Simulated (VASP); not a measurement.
# Al16BN15 (a cell with a defect) in VASP: further runs, part 2 of 2

VASP 6.6.1. Earlier steps stand in the parts before.

### 4 Single point, r2SCAN

POSCAR reads:

```
Al16BN15
1.0
    6.2595139128      0.0000000578      0.0000000000
   -3.1297570064      5.4208980350      0.0000000000
    0.0000000000      0.0000000000     10.0348065929
Al N B
16 15 1
Direct
    0.3352000477      0.1657072117      0.2532892101
    0.1668961786      0.3339913431      0.4972875322
    0.3328138551      0.1679565152      0.7520796772
    0.1665666966      0.3343157339      1.0041554322
    0.3354027946      0.6714137999      0.2524966570
    0.1687465542      0.8357979548      0.5024839916
    0.3325993240      0.6669430718      0.7524531019
    0.1629649366      0.8326903091      0.9962719337
    0.8294437756      0.1655733632      0.2524210214
    0.6652500906      0.3322557590      0.5024571507
    0.8339497258      0.1683853055      0.7525290842
    0.6679911318      0.3378930845      0.9962820629
    0.8329796230      0.6678772215      0.2544724414
    0.6634366571      0.8375080317      0.5022762004
    0.8326510216      0.6682710728      0.7272801017
    0.6674884003      0.8333871594      0.9965106508
    0.3330320333      0.1680958374      0.4416246716
    0.1679348805      0.3330203199      0.1924750480
    0.3299963058      0.1705464981      0.9405110507
    0.1674247414      0.3332332478      0.6903879111
    0.3326048318      0.6718325414      0.4408111708
    0.1717741764      0.8349271642      0.1828967523
    0.3294916112      0.6645984814      0.9408972591
    0.1789022512      0.8389176740      0.6977311465
    0.8290621860      0.1682914537      0.4407185593
    0.6659664604      0.3293518216      0.1828948945
    0.8361448874      0.1714661588      0.9410178293
    0.6618822685      0.3219303859      0.6977834386
    0.6657822647      0.8349479910      0.1831587275
    0.8313486418      0.6694670956      0.9321674057
    0.6613948675      0.8397237969      0.6973937347
    0.8312953900      0.6697541407      0.4485146955
```

INCAR.step1 reads:

```
ALGO = Normal ; EDIFF = 1E-4
ENCUT = 520 ; GGA = PE
ISMEAR = -1 ; LASPH = True
LCHARG = False ; LREAL = Auto
LWAVE = True ; NBANDS = 85
NELECT = 128.0 ; NELM = 60
PREC = Accurate ; SIGMA = 0.01
```

INCAR.step2 reads:

```
ALGO = Normal ; EDIFF = 1E-6
ENCUT = 520 ; ISIF = 2
ISMEAR = -1 ; ISTART = 1
LASPH = True ; LCHARG = True
LELF = True ; LMIXTAU = True
LREAL = Auto ; LVHAR = True
LWAVE = False ; METAGGA = R2SCAN
NBANDS = 85 ; NELECT = 128.0
NELM = 60 ; PREC = Accurate
SIGMA = 0.01
```

KPOINTS reads:

```
Automatic mesh
0
Gamma
  1 1 1
  0.25 0.25 0.25
```

Potentials or basis: VASP PAW PBE potentials, release 64 (Al, N, B).

Launch:

```console
> cat potpaw_PBE.64/Al/POTCAR potpaw_PBE.64/N/POTCAR potpaw_PBE.64/B/POTCAR > POTCAR
> cp INCAR.step1 INCAR
> mpirun -np 1 vasp_std > vasp.out
> cp INCAR.step2 INCAR
> mpirun -np 1 vasp_std > vasp.out
```

OUTCAR:

```text
EDIFF = 1E-6
   ENCUT = 520
   ISIF = 2
   ISMEAR = -1
   ISTART = 1
   LASPH = True
   LREAL = Auto
   METAGGA = R2SCAN
   NELECT = 128.0
   NELM = 60
   PREC = Accurate

 ion  position               nearest neighbor table
   1  0.335  0.166  0.253-  17 1.89  18 1.91  26 1.93  22 1.93   2 3.05   6 3.07  10 3.07   9 3.09
                             5 3.09   4 3.10  13 3.13  13 3.13  12 3.15   8 3.15   5 3.16   9 3.17
   2  0.167  0.334  0.497-  17 1.88  21 1.92  25 1.92  20 1.94   1 3.05   5 3.06   9 3.06   6 3.12
                            10 3.13   3 3.13  14 3.13  14 3.13   7 3.13  11 3.13  10 3.14   6 3.14
   3  0.333  0.168  0.752-  28 1.87  24 1.87  19 1.89  20 1.90  12 3.05   8 3.05   6 3.08  10 3.09
                             4 3.11  11 3.12   7 3.12   2 3.13   7 3.14  11 3.14  15 3.14  15 3.14
   4  0.167  0.334  0.004-  19 1.89  18 1.89  23 1.90  27 1.90   9 3.09   5 3.09   1 3.10  11 3.10
                             7 3.10   3 3.11  12 3.13   8 3.13  16 3.13  16 3.13   8 3.13  12 3.13
   5  0.335  0.671  0.252-  21 1.89  22 1.91  29 1.92  18 1.93   2 3.06  14 3.07   6 3.08   4 3.09
                             9 3.09   1 3.09  13 3.13  13 3.13  16 3.14   8 3.14   1 3.16   9 3.17
   6  0.169  0.836  0.502-  21 1.88  17 1.90  32 1.91  24 1.96  15 2.90   1 3.07  13 3.08   5 3.08
                             3 3.08   7 3.09  14 3.09  10 3.11   2 3.12   2 3.14  10 3.15  14 3.17
   7  0.333  0.667  0.752-  24 1.85  31 1.87  23 1.89  20 1.91   8 3.05  16 3.05  14 3.09   6 3.09
[... 743 lines left out ...]
------------------------ aborting loop because EDIFF is reached ----------------------------------------

  FORCE on cell =-STRESS in cart. coord.  units (eV):
  Direction    XX          YY          ZZ          XY          YZ          ZX
  --------------------------------------------------------------------------------------
  -------------------------------------------------------------------------------------
  Total       20.3679514     18.0994344     23.4239973     -1.9590347      0.1141917     -0.1976300
  in kB       95.8378531     85.1637408    110.2175457     -9.2178971      0.5373093     -0.9299135
  external PRESSURE =      97.0730465 kB  Pullay stress =       0.0000000 kB

 VOLUME and BASIS-vectors are now :
 -----------------------------------------------------------------------------
  energy-cutoff  :      520.00
  volume of cell :      340.50
      direct lattice vectors                 reciprocal lattice vectors
     6.259513913  0.000000058  0.000000000     0.159756813  0.092235641  0.000000000
    -3.129757006  5.420898035  0.000000000    -0.000000002  0.184471279  0.000000000
     0.000000000  0.000000000 10.034806593     0.000000000  0.000000000  0.099653141

 POSITION                                       TOTAL-FORCE (eV/Angst)
 -----------------------------------------------------------------------------------
      1.57957      0.89828      2.54171         0.122792     -0.070771     -0.053128
     -0.00062      1.81053      4.99018        -0.244404      0.138899      0.012315
      1.55759      0.91048      7.54697         0.163831     -0.093415      0.012195
     -0.00370      1.81229      0.04170        -0.106067      0.056290     -0.003094
     -0.00190      3.63967      2.53376         0.074626     -0.062786      0.035955
     -1.55957      4.53078      5.04233        -0.101107      0.087977     -0.004442
[... 24 lines left out ...]
      1.51188      4.55206      6.99821        -0.225843      0.117413      0.075472
      3.10734      3.63067      4.50076         0.159668     -0.095207      0.002420
 -----------------------------------------------------------------------------------
    total drift:                               -0.009404      0.010033      0.072500

  FREE ENERGIE OF THE ION-ELECTRON SYSTEM (eV)
  ---------------------------------------------------
  free  energy   TOTEN  =      -285.3968344325 eV

  energy  without entropy=     -285.3968344325  energy(sigma->0) =     -285.39683443
```

Run time: 26 min. Hardware: 1 thread of Intel Xeon Platinum 8259CL at 2.50GHz (Skylake/Cascade Lake), shared host; peak memory 0.54 GiB.

What came out:

- Free energy: -285.3968 eV
- Largest force: 0.333 eV/Å

Forces in eV/Å, atoms in the order of the input:
```
Al   0.123 -0.071 -0.053
Al  -0.244  0.139  0.012
Al   0.164 -0.093  0.012
Al  -0.106  0.056 -0.003
Al   0.075 -0.063  0.036
Al  -0.101  0.088 -0.004
Al   0.143 -0.018 -0.006
Al  -0.122  0.086  0.032
Al   0.098 -0.040  0.035
Al  -0.129  0.042  0.000
Al   0.085 -0.117  0.000
Al  -0.137  0.061  0.029
Al   0.131 -0.069 -0.009
Al  -0.090  0.054  0.028
Al   0.150 -0.091 -0.036
Al  -0.100  0.060  0.017
N    0.279 -0.170 -0.062
N   -0.158  0.086 -0.033
N    0.155 -0.077  0.002
N   -0.159  0.106  0.017
N    0.166 -0.130  0.010
N   -0.165  0.127  0.018
N    0.186 -0.077 -0.029
N   -0.195  0.133 -0.040
N    0.196 -0.076  0.016
N   -0.187  0.064  0.017
N    0.170 -0.129 -0.040
N   -0.214  0.112 -0.048
N   -0.157  0.103 -0.072
N    0.211 -0.121  0.078
N   -0.226  0.117  0.075
B    0.160 -0.095  0.002
```

Caveat: the k points lie up to 1.16 Å⁻¹ apart; the cell carries a net charge on a neutralising background, which shifts energy and pressure; the cell is charged against a uniform background, so pressure and absolute levels hang on convention; the PAW data sets were made with another functional, which shifts forces and pressure a little.
